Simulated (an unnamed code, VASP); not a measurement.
**SiC (Moissanite 6H): VASP beside the unnamed code**

Aim: how closely do two programs agree when they are given the same cell, functional and k mesh? The cell is taken from a series of runs on this material, whose earlier steps may have relaxed, scaled, displaced or heated it; both programs get it as it stands.

Main program and level: unnamed code; plane waves, with VASP 6.6.1 beside it; PBEsol.

### Step 1. The starting structure

The structure is hexagonal, space group P6_3mc (No. 186). The conventional cell has a = 3.095 Å, b = 3.095 Å, c = 15.170 Å, α = 90.00°, β = 90.00°, γ = 120.00°. Nearest to Si lie 4 C at 1.89 to 1.90 Å. Si has 4 C at 1.90 Å nearest. C has 4 Si at 1.89 to 1.90 Å nearest. Nearest to C lie 4 Si at 1.90 Å. C has 4 Si at 1.89 to 1.90 Å nearest. Farther neighbours are not listed.

As a file:

```cif
data_structure
_symmetry_space_group_name_H-M 'P 1'
_symmetry_Int_Tables_number 1
_cell_length_a 3.0950
_cell_length_b 3.0950
_cell_length_c 15.1700
_cell_angle_alpha 90.000
_cell_angle_beta 90.000
_cell_angle_gamma 120.000
_cell_volume 125.85
loop_
_atom_site_label
_atom_site_type_symbol
_atom_site_fract_x
_atom_site_fract_y
_atom_site_fract_z
_atom_site_occupancy
Si1 Si 0.66667 0.33333 0.45834 1
Si2 Si 0.33333 0.66667 0.95834 1
Si3 Si 0.66667 0.33333 0.79183 1
Si4 Si 0.33333 0.66667 0.29183 1
Si5 Si 0.00000 0.00000 0.62507 1
Si6 Si 0.00000 0.00000 0.12507 1
C7 C 0.66667 0.33333 0.33329 1
C8 C 0.33333 0.66667 0.83329 1
C9 C 0.66667 0.33333 0.66680 1
C10 C 0.33333 0.66667 0.16680 1
C11 C 0.00000 0.00000 0.49966 1
C12 C 0.00000 0.00000 0.99966 1
```

### Step 2. The unnamed code: single point, PBEsol

The unnamed code runs on its PAW soft_1 files.

A single point takes one fixed geometry, so differences don't come from the geometry; what else differs is listed under the comparison.

File input.yaml:

```yaml
crystal:
  lattice:
    - [3.095, 0.0, 0.0]
    - [-1.5475, 2.6803486247, 0.0]
    - [0.0, 0.0, 15.17]
  atoms:
    - { symbol: Si, position: [0.66666667, 0.33333333, 0.4583433488] }
    - { symbol: Si, position: [0.33333333, 0.66666667, 0.9583433488] }
    - { symbol: Si, position: [0.66666667, 0.33333333, 0.7918301283] }
    - { symbol: Si, position: [0.33333333, 0.66666667, 0.2918301283] }
    - { symbol: Si, position: [0.0, 0.0, 0.6250701278] }
    - { symbol: Si, position: [0.0, 0.0, 0.1250701278] }
    - { symbol: C, position: [0.66666667, 0.33333333, 0.3332894126] }
    - { symbol: C, position: [0.33333333, 0.66666667, 0.8332894126] }
    - { symbol: C, position: [0.66666667, 0.33333333, 0.6668023621] }
    - { symbol: C, position: [0.33333333, 0.66666667, 0.1668023621] }
    - { symbol: C, position: [0.0, 0.0, 0.4996646204] }
    - { symbol: C, position: [0.0, 0.0, -0.0003353796] }
kpoints:
  mp_grid: { grid: [10, 10, 2] }
scf:
  occupations: { method: fixed }
hamiltonian:
  xc: pbesol
  pseudopotentials:
    kind: paw
    frozen_core: stored
    paw: { folder: soft_1 }
    xc_functional: pbe
output:
  forces: false
  stress: false
  efg: {}
```

On the command line:

```console
$ dft run input.yaml --threads 4 --pin off --max-ram 8192MiB --backend cpu --events-out ev --progress --plain --runs-dir out
```

Numbers of over 12 decimals in the logs are rounded to 6 here.

The program printed:

```text
Engine: dft, aarch64-unknown-linux-gnu
Pseudopotentials: kind: paw
Pseudopotential: Si, paw, valence charge 4, recommended cutoff 420 eV (normal), soft_1/Si.paw
Pseudopotential: C, paw, valence charge 4, recommended cutoff 420 eV (normal), soft_1/C.paw
Functional definition: PBEsol
  exchange = pbesol_x
  correlation = pbesol_c
Crystal: 12 atoms, lattice volume = 125.845 Å³
Basis set: ecut = 420 eV, 2451 PW (Γ)
Bands: 36, of which v1, the nominal top of the filled ones, is band 24 counted from 1 (23 counted from 0)
Symmetry: 12 space group operations
Space group: P63mc (ITA 186), of the structure as read, at distance tolerance 5.0e-5 Å
k-points: 28 of 200
Non-local potential: Si, projectors of the file, l = 0: 2, l = 1: 2, l = 2: 1
Non-local potential: C, projectors of the file, l = 0: 2, l = 1: 2, l = 2: 1
PAW form: soft (Blöchl's): semilocal exchange-correlation on the pseudo side does not see the compensation charge
PAW frozen core: Si, as the file was generated: the input asks for it (`frozen_core: stored`)
PAW frozen core: C, as the file was generated: the input asks for it (`frozen_core: stored`)
PAW one-centre angular grid: Si, 110 points (default); XC on 64 Gauss nodes
PAW one-centre angular grid: C, 110 points (default); XC on 64 Gauss nodes
Initial density: superposition of atomic densities (chi_scale 0.1, normalization cell, long waves kept (reshape's long-wave potential 0.00 eV rms))
Initial wavefunctions: pseudopotential atomic-orbital guess
Functional: x = pbesol(κ = 0.804, μ = 0.123457), c = pbesol(β = 0.046)
SCF iter   1: F=—  HF=-5220.600152 eV  |F-HF|=—  |Δ(HF+E_count)|=         —  Δρ=1.31e-1  dr2=2.64e1  ethr=3.10e-3  ⟨swp⟩=5.0  Hψ=4177  notcnv=0  defer=240
preconditioner: auto → none  [insulator: Δε(μ)=3.656 eV  Ē_g=12.635 eV  n_scr=10 (ndim 8)  ℏωp=22.9 eV  f_vac=0.000  ε∞_Penn≈4.3]
SCF iter   2: F=—  HF=-5212.758599 eV  |F-HF|=—  |Δ(HF+E_count)|=    7.84e0  Δρ=4.78e-2  dr2=1.80e0  ethr=3.10e-3  ⟨swp⟩=4.0  Hψ=2632  notcnv=0  defer=272
SCF iter   3: F=—  HF=-5212.276168 eV  |F-HF|=—  |Δ(HF+E_count)|=   4.82e-1  Δρ=1.86e-2  dr2=2.23e-1  ethr=3.10e-3  ⟨swp⟩=2.2  Hψ=1690  notcnv=0  defer=189
automatic band count: iteration 3 solves 33 bands in place of 36: the levels show a gap, and the empty bands left out lie too high to hold charge; the band table lists the bands solved (type scf.n_extra_bands for more)
SCF iter   4: F=—  HF=-5212.245347 eV  |F-HF|=—  |Δ(HF+E_count)|=   3.08e-2  Δρ=2.11e-3  dr2=1.65e-2  ethr=4.64e-4  ⟨swp⟩=3.1  Hψ=1381  notcnv=0  defer=167
automatic band count: iteration 4 solves 32 bands in place of 33: the levels show a gap, and the empty bands left out lie too high to hold charge; the band table lists the bands solved (type scf.n_extra_bands for more)
SCF iter   5: F=—  HF=-5212.242588 eV  |F-HF|=—  |Δ(HF+E_count)|=   2.76e-3  Δρ=7.72e-4  dr2=2.39e-3  ethr=3.44e-5  ⟨swp⟩=3.5  Hψ=1484  notcnv=0  defer=167
SCF iter   6: F=—  HF=-5212.242158 eV  |F-HF|=—  |Δ(HF+E_count)|=   4.30e-4  Δρ=2.42e-4  dr2=1.16e-4  ethr=4.98e-6  ⟨swp⟩=2.8  Hψ=1250  notcnv=0  defer=168
SCF iter   7: F=—  HF=-5212.242152 eV  |F-HF|=—  |Δ(HF+E_count)|=   5.94e-6  Δρ=5.18e-5  dr2=1.12e-5  ethr=2.42e-7  ⟨swp⟩=2.1  Hψ=1295  notcnv=0  defer=165
SCF iter   8: F=—  HF=-5212.242151 eV  |F-HF|=—  |Δ(HF+E_count)|=   9.92e-7  Δρ=1.74e-5  dr2=5.36e-7  ethr=2.33e-8  ⟨swp⟩=2.2  Hψ=1335  notcnv=0  defer=132
SCF iter   9: F=-5212.242151 eV  HF=-5212.242151 eV  |F-HF|=1.06e-8  |Δ(HF+E_count)|=   9.77e-8  Δρ=6.93e-6  dr2=3.92e-8  ethr=2.08e-10  ⟨swp⟩=3.0  Hψ=2179  notcnv=0
SCF 1 converged in 9 iterations: F = -5212.242151 eV  dr2 = 3.92e-8
  greatest PAW one-centre occupation: 0.643 electrons in one spin orbital (limit 2), on the C atom at site 11 (counted from 0), in its partial waves of l = 0
SCF converged after 9 iterations
Free energy (F): -5212.242151 eV
Harris-Foulkes:  -5212.242151 eV  (|F-HF|=1.06e-8)
Internal energy: -5212.242151 eV  (E = F + TS)
E sigma→0 (E₀):  -5212.242151 eV
Fermi energy:    9.295585 eV
--- Per-component energies (eV) ---
  E_band       = 162.116920
  E_kinetic    = 792.869875
  E_local      = -573.486060  (includes V_loc(G=0)·N_el)
  E_nonlocal   = 269.254607
  E_hartree    = 189.411886
  E_xc         = -627.208035
  E_vxc        = -648.991237  (∫ρ·V_xc dr)
  E_paw        = -3562.913256  (= ΣΔE_a)
  E_vpaw       = -56.351854  (= ΣTr[D̂ρ^β])
  E_aug_tail   = 0.000315  (compensation charges beyond the density's cutoff)
  E_ewald      = -1700.171484
  E_smearing   = -0.000000  (= −TS)
  E_closure    = -0.000000  (closes the sum)
  Σ components = -5212.242151   (vs F -5212.242151, Δ=0.00e0)
--- PAW observables at the nuclei: V_zz in 10²¹ V/m², potentials from the cell's mean, atoms counted from 1 ---
  atom   1  Si V_zz =    +0.203783   η = 0.0000   by run symmetry: allowed
            electrostatic potential = -1361.761915 V   contact ρ = none
  atom   2  Si V_zz =    +0.203783   η = 0.0000   by run symmetry: allowed
            electrostatic potential = -1361.761915 V   contact ρ = none
  atom   3  Si V_zz =    +0.170494   η = 0.0000   by run symmetry: allowed
            electrostatic potential = -1361.753853 V   contact ρ = none
  atom   4  Si V_zz =    +0.170494   η = 0.0000   by run symmetry: allowed
            electrostatic potential = -1361.753853 V   contact ρ = none
  atom   5  Si V_zz =    -0.079407   η = 0.0000   by run symmetry: allowed
            electrostatic potential = -1361.700846 V   contact ρ = none
  atom   6  Si V_zz =    -0.079407   η = 0.0000   by run symmetry: allowed
            electrostatic potential = -1361.700846 V   contact ρ = none
  atom   7  C  V_zz =    +0.004082   η = 0.0000   by run symmetry: allowed
            electrostatic potential = -418.108186 V   contact ρ = none
  atom   8  C  V_zz =    +0.004082   η = 0.0000   by run symmetry: allowed
            electrostatic potential = -418.108186 V   contact ρ = none
  atom   9  C  V_zz =    +0.034184   η = 0.0000   by run symmetry: allowed
            electrostatic potential = -418.046772 V   contact ρ = none
  atom  10  C  V_zz =    +0.034184   η = 0.0000   by run symmetry: allowed
            electrostatic potential = -418.046772 V   contact ρ = none
  atom  11  C  V_zz =    +0.186797   η = 0.0000   by run symmetry: allowed
            electrostatic potential = -418.126763 V   contact ρ = none
  atom  12  C  V_zz =    +0.186797   η = 0.0000   by run symmetry: allowed
            electrostatic potential = -418.126763 V   contact ρ = none
```

Elapsed: 3.5 s, on 4 threads of Arm Neoverse V1, shared host; peak memory 0.39 GiB.

### Step 3. VASP: single point, PBEsol

The same cell, functional and mesh now go to VASP, with its own data sets.

Lines of VASP's logs that name or quote its potential files are left out.

File INCAR:

```
SYSTEM = SiC
PREC = Accurate
ENCUT = 520
EDIFF = 1E-06
NELM = 120
ISMEAR = 0
SIGMA = 0.01
LREAL = .FALSE.
ALGO = Normal
GGA = PS
NBANDS = 36
LORBIT = 11
LWAVE = .FALSE.
LCHARG = .FALSE.
ISIF = 2
LASPH = .TRUE.
GGA_COMPAT = .FALSE.
EFERMI = MIDGAP
KPAR = 2
```

File POSCAR:

```
SiC
1.0
    3.0950000000      0.0000000000      0.0000000000
   -1.5475000000      2.6803486247      0.0000000000
    0.0000000000      0.0000000000     15.1700000000
Si C
6 6
Direct
    0.6666666567      0.3333333233      0.4583433488
    0.3333333233      0.6666666567      0.9583433488
    0.6666666567      0.3333333233      0.7918301283
    0.3333333233      0.6666666567      0.2918301283
    0.9999999900      0.9999999900      0.6250701278
    0.9999999900      0.9999999900      0.1250701278
    0.6666666567      0.3333333233      0.3332894126
    0.3333333233      0.6666666567      0.8332894126
    0.6666666567      0.3333333233      0.6668023621
    0.3333333233      0.6666666567      0.1668023621
    0.9999999900      0.9999999900      0.4996646204
    0.9999999900      0.9999999900      0.9996646204
```

File KPOINTS:

```
Automatic mesh
0
Gamma
10 10 2
0 0 0
```

PAW data sets: Si and C (PBE family, release 64).

On the command line:

```console
$ mpirun -np 2 vasp_std
```

The program printed:

```text
[banner, memory and clock lines left out]
running    2 mpi-ranks, on    1 nodes
 distrk:  each k-point on    1 cores,    2 groups
 distr:  one band on    1 cores,    1 groups

 POSCAR found type information on POSCAR SiC
 POSCAR found :  2 types and      12 ions
|                                                                             |
|               ----> ADVICE to this user running VASP <----                  |
|                                                                             |
|     You enforced a specific xc type in the INCAR file but a different       |
|     [... a line on the potential file left out ...]
|     I HOPE YOU KNOW WHAT YOU ARE DOING!                                     |
|                                                                             |

 LDA part: xc-table for (Slater+PW92), standard interpolation
 POSCAR, INCAR and KPOINTS ok, starting setup
 FFT: planning ... GRIDC
 FFT: planning ... GRID_SOFT
 FFT: planning ... GRID
 WAVECAR not read
 entering main loop
       N       E                     dE             d eps       ncg     rms          rms(c)
DAV:   1     0.114182629831E+03    0.11418E+03   -0.21723E+04  2016   0.120E+03
DAV:   2    -0.943378198731E+02   -0.20852E+03   -0.19588E+03  2692   0.205E+02
DAV:   3    -0.105867887151E+03   -0.11530E+02   -0.11453E+02  2656   0.456E+01
DAV:   4    -0.106040106706E+03   -0.17222E+00   -0.17190E+00  2576   0.641E+00
DAV:   5    -0.106043730135E+03   -0.36234E-02   -0.36209E-02  2596   0.889E-01    0.211E+01
DAV:   6    -0.959021238587E+02    0.10142E+02   -0.29358E+01  2496   0.198E+01    0.957E+00
DAV:   7    -0.955755879522E+02    0.32654E+00   -0.29347E+00  2692   0.649E+00    0.393E+00
DAV:   8    -0.955006671096E+02    0.74921E-01   -0.20058E-01  2452   0.176E+00    0.118E+00
DAV:   9    -0.954903931986E+02    0.10274E-01   -0.25634E-02  2532   0.700E-01    0.169E-01
DAV:  10    -0.954907286966E+02   -0.33550E-03   -0.15727E-03  2492   0.177E-01    0.861E-02
DAV:  11    -0.954907540191E+02   -0.25322E-04   -0.12279E-04  2524   0.609E-02    0.144E-02
DAV:  12    -0.954907533149E+02    0.70421E-06   -0.75352E-06  2492   0.125E-02
   1 F= -.95490753E+02 E0= -.95490753E+02  d E =0.000000E+00
```

Parts of OUTCAR (step 3):

```text
ion  position               nearest neighbor table
   1  0.667  0.333  0.458-  11 1.89  11 1.89  11 1.89   7 1.90   4 3.09   4 3.09   4 3.09   5 3.10
                             5 3.10   5 3.10
   2  0.333  0.667  0.958-  12 1.89  12 1.89  12 1.89   8 1.90   3 3.09   3 3.09   3 3.09   6 3.10
                             6 3.10   6 3.10
   3  0.667  0.333  0.792-   8 1.89   8 1.89   8 1.89   9 1.90   2 3.09   2 3.09   2 3.09   5 3.10
                             5 3.10   5 3.10
   4  0.333  0.667  0.292-   7 1.89   7 1.89   7 1.89  10 1.90   1 3.09   1 3.09   1 3.09   6 3.10
                             6 3.10   6 3.10
   5  1.000  1.000  0.625-   9 1.90   9 1.90   9 1.90  11 1.90   1 3.10   1 3.10   1 3.10   3 3.10
                             3 3.10   3 3.10
   6  1.000  1.000  0.125-  10 1.90  10 1.90  10 1.90  12 1.90   2 3.10   2 3.10   2 3.10   4 3.10
                             4 3.10   4 3.10
   7  0.667  0.333  0.333-   4 1.89   4 1.89   4 1.89   1 1.90
   8  0.333  0.667  0.833-   3 1.89   3 1.89   3 1.89   2 1.90
   9  0.667  0.333  0.667-   5 1.90   5 1.90   5 1.90   3 1.90
  10  0.333  0.667  0.167-   6 1.90   6 1.90   6 1.90   4 1.90
  11  1.000  1.000  0.500-   1 1.89   1 1.89   1 1.89   5 1.90
  12  1.000  1.000  1.000-   2 1.89   2 1.89   2 1.89   6 1.90

  LATTYP: Found a hexagonal cell.
 ALAT       =     3.0950000000
 C/A-ratio  =     4.9014539580

 Subroutine GETGRP returns: Found 12 space group operations
 (whereof  6 operations were pure point group operations)

The static configuration has the point symmetry C_3v.
 The point group associated with its full space group is C_6v.

 Found     28 irreducible k-points:

   k-points           NKPTS =     28   k-points in BZ     NKDIM =     28   number of bands    NBANDS=     36

   dimension x,y,z NGX =    24 NGY =   24 NGZ =  120
   dimension x,y,z NGXF=    48 NGYF=   48 NGZF=  240

   ENCUT  =  520.0 eV  38.22 Ry    6.18 a.u.   5.75  5.75 28.21*2*pi/ulx,y,z

   NELECT =      48.0000    total number of electrons

 k-points in reciprocal lattice and weights: Automatic mesh
   0.00000000  0.00000000  0.00000000       0.005
   0.10000000 -0.00000000  0.00000000       0.030
   0.20000000 -0.00000000  0.00000000       0.030
   0.30000000 -0.00000000  0.00000000       0.030
   0.40000000 -0.00000000  0.00000000       0.030
   0.50000000 -0.00000000  0.00000000       0.015
   0.10000000  0.10000000  0.00000000       0.030
   0.20000000  0.10000000  0.00000000       0.060
   0.30000000  0.10000000  0.00000000       0.060
[...]
0.40000000  0.20000000  0.50000000       0.030
   0.30000000  0.30000000  0.50000000       0.030

 average (electrostatic) potential at core
       1 -80.2779       2 -80.2779       3 -80.2940       4 -80.2940       5 -80.3433
       6 -80.3433       7 -45.1308       8 -45.1308       9 -45.1927      10 -45.1927
      11 -45.1176      12 -45.1176

 E-fermi :   8.9062

 k-point     1 :       0.0000    0.0000    0.0000
  band No.  band energies     occupation
    ...
     20       7.6414      2.00000
     21       7.6414      2.00000
     22       7.9220      2.00000
     23       7.9461      2.00000
     24       7.9461      2.00000
     25      12.9334      0.00000
     26      13.1038      0.00000
     27      13.5119      0.00000
     28      14.0238      0.00000
     29      14.0551      0.00000
    ...

 k-point     2 :       0.1000   -0.0000    0.0000
  band No.  band energies     occupation
    ...
     20       7.3275      2.00000
     21       7.4257      2.00000
     22       7.4815      2.00000
     23       7.8101      2.00000
     24       7.8735      2.00000
     25      13.2298      0.00000
     26      13.4674      0.00000
     27      13.6378      0.00000
     28      14.1387      0.00000
     29      14.2773      0.00000
    ...

 k-point     3 :       0.2000   -0.0000    0.0000
  band No.  band energies     occupation
    ...
     20       6.4223      2.00000
     21       7.0327      2.00000
     22       7.0658      2.00000
     23       7.4784      2.00000
     24       7.5999      2.00000
     25      12.0834      0.00000
     26      12.4284      0.00000
     27      12.6471      0.00000
     28      13.3235      0.00000
     29      13.9166      0.00000
    ...

  Total       -2.3420061     -2.3420061     -1.9465611      0.0000000      0.0000000      0.0000000
  in kB      -29.8168039    -29.8168039    -24.7822715      0.0000000      0.0000000      0.0000000
  external PRESSURE =     -28.1386264 kB  Pullay stress =       0.0000000 kB

  energy-cutoff  :      520.00
  volume of cell :      125.85
      direct lattice vectors                 reciprocal lattice vectors
     3.095000000  0.000000000  0.000000000     0.323101777  0.186542898  0.000000000
    -1.547500000  2.680348625  0.000000000     0.000000000  0.373085796  0.000000000
     0.000000000  0.000000000 15.170000000     0.000000000  0.000000000  0.065919578

 POSITION                                       TOTAL-FORCE (eV/Angst)
 -----------------------------------------------------------------------------------
      1.54750      0.89345      6.95307         0.000000     -0.000000     -0.008087
     -0.00000      1.78690     14.53807         0.000000     -0.000000     -0.008087
      1.54750      0.89345     12.01206         0.000000     -0.000000      0.002098
     -0.00000      1.78690      4.42706         0.000000     -0.000000      0.002098
      1.54750      2.68035      9.48231         0.000000     -0.000000     -0.004835
      1.54750      2.68035      1.89731         0.000000     -0.000000     -0.004835
      1.54750      0.89345      5.05600        -0.000000     -0.000000      0.004049
     -0.00000      1.78690     12.64100         0.000000      0.000000      0.004049
      1.54750      0.89345     10.11539        -0.000000      0.000000      0.003777
     -0.00000      1.78690      2.53039         0.000000     -0.000000      0.003777
      1.54750      2.68035      7.57991        -0.000000     -0.000000      0.002998
      1.54750      2.68035     15.16491         0.000000     -0.000000      0.002998
 -----------------------------------------------------------------------------------
    total drift:                                0.000029      0.000051     -0.000644

  FREE ENERGIE OF THE ION-ELECTRON SYSTEM (eV)
  ---------------------------------------------------
  free  energy   TOTEN  =       -95.4907533149 eV

  energy  without entropy=      -95.4907533149  energy(sigma->0) =      -95.49075331

 total charge
# of ion       s       p       d       tot
------------------------------------------
    1        0.708   0.960   0.000   1.668
    2        0.708   0.960   0.000   1.668
    3        0.707   0.963   0.000   1.670
    4        0.707   0.963   0.000   1.670
    5        0.707   0.961   0.000   1.669
    6        0.707   0.961   0.000   1.669
    7        0.831   1.687   0.000   2.518
    8        0.831   1.687   0.000   2.518
    9        0.831   1.686   0.000   2.517
   10        0.831   1.686   0.000   2.517
   11        0.832   1.687   0.000   2.519
   12        0.832   1.687   0.000   2.519
--------------------------------------------------
tot          9.234  15.888   0.000  25.122

[... 3 further parts left out ...]
```

The run ends at a pressure of -2.81 GPa, with forces up to 0.0081 eV/Å.

### Step 4. Differences

Known differences besides the potentials themselves: fixed occupations in the unnamed code, narrow Gaussian smearing in VASP; the cutoff is 420 eV in the unnamed code and 520 eV in VASP. Total energies have different zeros and are not compared.

Compared:

```csv
quantity,unnamed code,VASP,difference
gap on the k mesh (eV),1.927,1.920,+0.007
```

A gap on the mesh is an upper bound, since the band edges may lie between its points.

### Step 5. Results

| Quantity | Value |
| --- | --- |
| difference in gap on the k mesh (single point, PBEsol) | 0.0074 eV |

What this shows: The difference in gap on the k mesh is 0.0074 eV (single point, PBEsol), within the 0.08 eV picked in this series as the mark of a large difference. Such differences can come from data sets, numerical settings and the points named under the comparisons, not from the functional's error against experiment.

[Lines on the potential files, build, host, timing and source positions are cut from VASP's logs without a mark.]

[Logs are printed without paths, hosts, clocks, repeated set-up lines and the standing remarks that a program may print on its own settings, such as how far it seeks lower states.]

[Hosts, paths, dates, database ids (printed as entryN), source tags and the programs' standing remarks are cut or masked in the printed files.]

[VASP runs that did not converge can be left out without a line of their own.]
